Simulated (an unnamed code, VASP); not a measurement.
# InSe in two plane-wave programs, part 2 of 2

Aim: how closely do two programs agree when they are given the same cell, functional and k mesh? The cell is taken from a series of runs on this material, whose earlier steps may have relaxed, scaled, displaced or heated it; both programs get it as it stands.

VASP 6.6.1 and the unnamed code.

So far: Starting point; VASP: G0W0 gap, PBE0.

**3. The unnamed code: G0W0 gap, PBE0**

Level of this step: the unnamed code beside VASP: G0W0 on Kohn-Sham DFT, plane waves, PBE0 (unnamed code).

The unnamed code runs on its default PAW (the set named soft_2) files.

The same cell, functional and mesh now go to the unnamed code, which takes its cutoff from its data sets.

input.yaml

```yaml
crystal:
  lattice:
    - [3.9748709455, 0.0, 0.0]
    - [-1.9874354728, 3.4423392156, 0.0]
    - [0.0, 0.0, 16.2636494814]
  atoms:
    - { symbol: In, position: [0.0, 0.0, 0.5842950809] }
    - { symbol: In, position: [0.0, 0.0, 0.4157049191] }
    - { symbol: In, position: [0.3333333333, 0.6666666667, 0.9156997426] }
    - { symbol: In, position: [0.3333333333, 0.6666666667, 0.0843002574] }
    - { symbol: Se, position: [0.6666666667, 0.3333333333, 0.8378264049] }
    - { symbol: Se, position: [0.6666666667, 0.3333333333, 0.1621735951] }
    - { symbol: Se, position: [0.3333333333, 0.6666666667, 0.6621026916] }
    - { symbol: Se, position: [0.3333333333, 0.6666666667, 0.3378973084] }
kpoints:
  mp_grid: { grid: [6, 6, 2] }
hamiltonian:
  xc: pbe0
scf:
  occupations: { method: fixed }
gw:
  n_empty_bands: 389
  ecut_chi: 84
  qp_bands: [v2, c2]
  qp_kpoints: band_edges
  screening: { model: contour_deformation }
```

Run with:

```console
> dft run input.yaml --threads 3 --pin off --max-ram 92160MiB --backend cuda --events-out ev --progress --plain --runs-dir out --devices 1 --max-vram 13GiB
```

Numbers of over 12 decimals in the logs are rounded to 6 here.

What it wrote:

```text
GPUs: using 1 of 1 available (devices: 1).
Engine: dft, x86_64-unknown-linux-gnu
Pseudopotentials: kind: paw
Pseudopotential: In, paw, valence charge 13, recommended cutoff 420 eV (normal), In.paw
Pseudopotential: Se, paw, valence charge 16, recommended cutoff 420 eV (normal), Se.paw
Functional definition: PBE0
  parameter a = 0.25
  parameter kappa = 0.804
  parameter beta = 0.066725
  exchange = (1 - a)*pbe_x(kappa = kappa, mu = beta*pi^2/3) + a*exact_x
  correlation = pbe_c(beta = beta)
davidson cushion auto → on  (no smearing: the cushion is to keep the highest requested band from converging to the state above it; pin scf.eigensolver.cushion to override)
device memory: the entry about to start is reckoned to put 4.3 GiB on a device that reports 43.0 GiB free (of which the cap on the GPU budget leaves the run 13.0 GiB)
GPU FFT provider: cuFFT
GPU libraries: cuBLAS 13.8.2, cuFFT 12.4.0, cuSOLVER 12.3.4
Crystal: 8 atoms, lattice volume = 222.533 Å³
Basis set: ecut = 420 eV, 4387 PW (Γ)
Bands: 70, of which v1, the nominal top of the filled ones, is band 58 counted from 1 (57 counted from 0)
Symmetry: 12 space group operations
Space group: P-6m2 (ITA 187), of the structure as read, at distance tolerance 6.1e-5 Å
k-points: 14 of 72 (time reversal used)
Non-local potential: In, projectors of the file, l = 0: 2, l = 1: 2, l = 2: 2, l = 3: 2
Non-local potential: Se, projectors of the file, l = 0: 2, l = 1: 2, l = 2: 3, l = 3: 1
PAW form: soft (Blöchl's): semilocal exchange-correlation on the pseudo side does not see the compensation charge
PAW frozen core: In, regenerated for the run's functional, and the local potential with it (the file was generated under x = pbe(κ = 0.804, μ = 0.219515), c = pbe(β = 0.066725))
PAW frozen core: Se, regenerated for the run's functional, and the local potential with it (the file was generated under x = pbe(κ = 0.804, μ = 0.219515), c = pbe(β = 0.066725))
PAW one-centre angular grid: In, 590 points (default); XC on 64 Gauss nodes
PAW one-centre angular grid: Se, 590 points (default); XC on 64 Gauss nodes
Initial density: superposition of atomic densities (neutral atoms: chi_scale 0, normalization atom), corrected by the library's trained network
Initial wavefunctions: pseudopotential atomic-orbital guess
GPU buffer pool allocated for 87480 grid points (all kernels)
GPU transforms: local potential and band sums: pruned to the plane-wave sphere, on 25×27×120
Functional: x = pbe(κ = 0.804, μ = 0.219515), c = pbe(β = 0.066725), warm-up for x = 0.75 pbe(κ = 0.804, μ = 0.219515) + 0.25 exact, c = pbe(β = 0.066725)
SCF iter   1: F=—  HF=-44271.536354 eV  |F-HF|=—  |Δ(HF+E_count)|=         —  Δρ=1.95e-3  dr2=2.50e-2  ethr=1.77e-3  ⟨swp⟩=9.7  Hψ=4167  notcnv=0
preconditioner: auto → none  [insulator: Δε(μ)=0.385 eV  Ē_g=14.133 eV  n_scr=66 (ndim 8)  ℏωp=21.7 eV  f_vac=0.064]
SCF iter   2: F=—  HF=-44271.542036 eV  |F-HF|=—  |Δ(HF+E_count)|=   5.68e-3  Δρ=1.74e-3  dr2=4.71e-2  ethr=2.15e-5  ⟨swp⟩=5.7  Hψ=3009  notcnv=0  defer=1
iter 3 solved again at ethr=6.82e-7 eV; its pass at ethr=2.15e-5 eV (dr2=7.92e-4 eV) is discarded
SCF iter   3: F=—  HF=-44271.533587 eV  |F-HF|=—  |Δ(HF+E_count)|=   8.45e-3  Δρ=3.79e-4  dr2=8.67e-4  ethr=6.82e-7  ⟨swp⟩=4.1  Hψ=5540  notcnv=0  defer=1
SCF iter   4: F=—  HF=-44271.533701 eV  |F-HF|=—  |Δ(HF+E_count)|=   1.13e-4  Δρ=2.01e-4  dr2=3.85e-4  ethr=6.82e-7  ⟨swp⟩=4.3  Hψ=2444  notcnv=0
SCF iter   5: F=—  HF=-44271.533704 eV  |F-HF|=—  |Δ(HF+E_count)|=   3.29e-6  Δρ=1.25e-4  dr2=1.03e-4  ethr=3.32e-7  ⟨swp⟩=4.0  Hψ=2406  notcnv=0
SCF iter   6: F=-44271.533725 eV  HF=-44271.533726 eV  |F-HF|=5.55e-7  |Δ(HF+E_count)|=   2.17e-5  Δρ=5.50e-5  dr2=1.41e-5  ethr=8.89e-8  ⟨swp⟩=3.1  Hψ=2311  notcnv=0
SCF 1 stopped early in 6 iterations: F = -44271.533725 eV  dr2 = 1.41e-5
  greatest PAW one-centre occupation: 1.000 electrons in one spin orbital (limit 2), on the Se atom at site 6 (counted from 0), in its partial waves of l = 2
device memory: the entry about to start is reckoned to put 5.1 GiB (of the 5.2 GiB reckoned in all, the device holds 0.1 GiB already) on a device that reports 46.3 GiB free (of which the cap on the GPU budget leaves the run 12.9 GiB)
GPU FFT provider: cuFFT
GPU libraries: cuBLAS 13.8.2, cuFFT 12.4.0, cuSOLVER 12.3.4
Initial density: handed on by an earlier stage of this run
Initial wavefunctions: those handed on with the density
GPU buffer pool allocated for 87480 grid points (all kernels)
GPU transforms: local potential and band sums: pruned to the plane-wave sphere, on 25×27×120
Functional: x = 0.75 pbe(κ = 0.804, μ = 0.219515) + 0.25 exact, c = pbe(β = 0.066725)
[...]
Exchange-term sweep: 14 of 14 (spin, k) points
G₀W₀ screening: q 1/14
[... further progress lines ...]
hybrid SCF converged: 2 outer / 12 inner (+6 warm-up), last move |dexx| = 4.20e-6 eV, tail = 2.46e-7 eV
Stability not checked: this state was not tested for a lower state beside it, because the functional holds exact exchange (a hybrid, or Hartree-Fock), whose exchange loop this test does not read (fock_operator; see scf.lower_state_search)
Free energy (F): -44290.641608 eV
Frozen-core exchange: fock
Harris-Foulkes:  -44290.641608 eV  (|F-HF|=2.17e-8)
Internal energy: -44290.641608 eV  (E = F + TS)
E sigma→0 (E₀):  -44290.641608 eV
Fermi energy:    7.305782 eV
--- Per-component energies (eV) ---
  E_band       = -2093.095472
  E_kinetic    = 1447.761732
  E_local      = -15430.064526  (includes V_loc(G=0)·N_el)
  E_nonlocal   = -915.437711
  E_hartree    = 7139.137072
  E_xc         = -982.297633
  E_vxc        = -610.094878  (∫ρ·V_xc dr)
  E_exx        = -450.774793  (= α·E_x^exact, valence–valence)
  E_paw        = -24128.541852  (= ΣΔE_a)
  E_vpaw       = 38.018246  (= ΣTr[D̂ρ^β])
  E_aug_tail   = -0.002266  (compensation charges beyond the density's cutoff)
  E_ewald      = -10968.132557
  E_core_change = -2.289072  (= ΣΔE_core)
  E_smearing   = -0.000000  (= −TS)
  E_closure    = -0.000000  (closes the sum)
  Σ components = -44290.641608   (vs F -44290.641608, Δ=0.00e0)
--- Band table (eV; the first three rows and the last of 14) ---
  k-point 0: bands = [... 54 lower, 5.8223, 5.9211, 5.9211, 7.3058, 9.0433, 10.5394, 10.7872, 10.8646, ... 1 higher]
  k-point 1: bands = [... 54 lower, 5.8813, 5.8813, 6.3012, 6.3459, 9.8250, 9.9255, 10.8496, 10.8832, ... 1 higher]
  k-point 2: bands = [... 54 lower, 5.5060, 5.6473, 5.9165, 7.0010, 10.3747, 10.9681, 11.3177, 11.4969, ... 1 higher]
  k-point 13: bands = [... 54 lower, 4.3191, 4.7447, 5.0995, 5.5010, 9.9452, 10.2282, 11.0826, 11.4370, ... 1 higher]
  guard bands above this table: 7 of the run's 70 bands. The solve was not asked for them (output.publish_guard_bands: true or output.eigenvalues: true publishes all)
--- G₀W₀: contour deformation, 6 samples at zero and on the imaginary axis and 1 off it, 72 q-points, 389 empty bands' worth ---
  eigenvalues of the whole cell's RPA ε∞ on this k-mesh (on a slab, of 1 + 4πα/V) = 5.7630, 5.7630, 5.8987; static W/v taken at q = 0 is 0.172784
  bands read: the sum over 447 bands ends inside a degenerate multiplet in 1 slot, whose members it reads at an even weight; the widest, k=0: bands 447 to 448 (counted from 1) at 1/2 each
  gw.qp_kpoints: band_edges: 11 of 14 stored k-points solved, in 1 pass; an edge of the gap read off the rows below is read off those points alone
    valence top: of the k-points left out ik 9 came nearest to being solved in a further pass, in band 57 (counted from 1, as in the quasiparticle table): it holds the edge there only if its correction is more favourable than any solved in that band by at least 0.969 eV; those differ by 0.183 eV
    conduction bottom: of the k-points left out ik 11 came nearest to being solved in a further pass, in band 59 (counted from 1, as in the quasiparticle table): it holds the edge there only if its correction is more favourable than any solved in that band by at least 0.954 eV; those differ by 0.243 eV
    ik  band        ε_KS         Σx   Σc(E_QP)       V_xc       Z   E_QP_lin       E_QP  E_QP is
     0    57      5.9211   -18.1796     1.6174   -16.7444  0.7985     6.1030     6.1033  root
     0    58      7.3058   -16.5478     1.0501   -15.6174  0.8077     7.4254     7.4255  root
     0    59      9.0433   -10.0112    -3.2108   -13.2517  0.8265     9.0730     9.0730  root
     0    60     10.5394   -10.2602    -3.4271   -13.7117  0.8134    10.5637    10.5637  root
     1    57      6.3012   -15.8015     1.0338   -14.8786  0.8040     6.4120     6.4122  root
     1    58      6.3459   -15.8322     1.0494   -14.8892  0.8040     6.4522     6.4523  root
     1    59      9.8250   -10.3957    -3.1545   -13.5739  0.8208     9.8486     9.8486  root
     1    60      9.9255   -10.4953    -3.1483   -13.6671  0.8198     9.9490     9.9490  root
     2    57      5.9165   -15.7385     1.3462   -14.4588  0.8011     5.9829     5.9830  root
     2    58      7.0010   -16.6392     1.1455   -15.6082  0.8056     7.1154     7.1155  root
     2    59     10.3747   -10.4253    -3.3697   -13.8358  0.8169    10.4155    10.4155  root
     2    60     10.9681   -10.6180    -3.5329   -14.2001  0.8095    11.0173    11.0173  root
     3    57      6.5814   -16.4730     1.2361   -15.3418  0.8036     6.6862     6.6863  root
     3    58      6.5941   -16.5047     1.2324   -15.3810  0.8036     6.7028     6.7029  root
     3    59     10.5984   -10.2143    -3.4185   -13.6601  0.8155    10.6258    10.6258  root
     3    60     10.6107   -10.1435    -3.4229   -13.5914  0.8156    10.6356    10.6356  root
     4    57      5.7071   -15.7034     1.3473   -14.4168  0.7997     5.7678     5.7678  root
     4    58      6.0960   -15.8362     1.2269   -14.6698  0.8044     6.1564     6.1564  root
     4    59      9.8898    -6.9767    -3.2804   -10.0978  0.8264     9.7307     9.7304  root
     4    60     10.3296    -9.6230    -3.4583   -13.0703  0.8195    10.3186    10.3186  root
     5    57      5.8914   -15.8256     1.2991   -14.5912  0.8015     5.9561     5.9561  root
     5    58      5.9739   -15.8992     1.2898   -14.6798  0.8021     6.0443     6.0443  root
     5    59     10.0781    -7.7126    -3.3317   -10.9238  0.8240     9.9577     9.9576  root
     5    60     10.1985    -7.5278    -3.3218   -10.7148  0.8230    10.0639    10.0637  root
[...]
12    57      5.0828   -15.0056     1.2865   -13.7187  0.8038     5.0823     5.0823  root
    12    58      5.3189   -15.4210     1.3013   -14.1488  0.8033     5.3480     5.3480  root
    12    59     10.1035    -6.7994    -3.1629    -9.7605  0.8226     9.9020     9.9016  root
    12    60     10.1229    -6.8283    -3.1764    -9.8138  0.8232     9.9323     9.9319  root
    13    57      5.0995   -15.0704     1.2933   -13.7784  0.8038     5.1008     5.1008  root
    13    58      5.5010   -16.0171     1.3963   -14.6802  0.8010     5.5604     5.5604  root
    13    59      9.9452    -6.8527    -3.1720    -9.8298  0.8245     9.7507     9.7503  root
    13    60     10.2282    -7.0811    -3.1674   -10.0648  0.8213    10.0448    10.0444  root
```

The job ended after 2.6 min (1 × NVIDIA H100 80GB HBM3 (shared by up to 6 runs) with 3 threads of AMD EPYC 7R13 (Zen 3), shared host; peak memory 3.2 GiB).

**4. Comparison**

Known differences besides the potentials themselves: exact exchange at q = 0 is treated differently, which shows on coarse meshes; VASP keeps PBE cores, the unnamed code makes them for the functional; fixed occupations in the unnamed code, narrow Gaussian smearing in VASP; the data sets hold 116 valence electrons in the unnamed code (on its default PAW (the set named soft_2) files) and 76 in VASP; the cutoff is 420 eV in the unnamed code and 300 eV in VASP; the unnamed code integrates over frequency by contour deformation, VASP on a grid of NOMEGA points; the unnamed code's G0W0 levels solve the quasiparticle equation, VASP's are linearised. Total energies have different zeros and are not compared.

Compared:

| quantity | unnamed code | VASP | difference |
| --- | --- | --- | --- |
| G0W0 gap on the mesh (eV) | 1.65 | 1.62 | +0.03 |
| Kohn-Sham gap under it (eV) | 1.74 | 1.72 | +0.02 |

**5. Summary of results**

```json
{"difference in G0W0 gap on the mesh (G0W0 gap, PBE0)": "0.030 eV"}
```

**Reading.** The difference in G0W0 gap on the mesh is 0.030 eV (G0W0 gap, PBE0). The data sets hold unlike numbers of valence electrons (116 in the unnamed code and 76 in VASP), so part of the differences may come from the potentials. How closely two codes agree says nothing of how well the functional describes the real material.

[Lines on the potential files, build, host, timing and source positions are cut from VASP's logs without a mark.]

[Logs are printed without paths, hosts, clocks, repeated set-up lines and the standing remarks that a program may print on its own settings, such as how far it seeks lower states.]

[Hosts, paths, dates, database ids (printed as entryN), source tags and the programs' standing remarks are cut or masked in the printed files.]

[VASP runs that did not converge can be left out without a line of their own.]
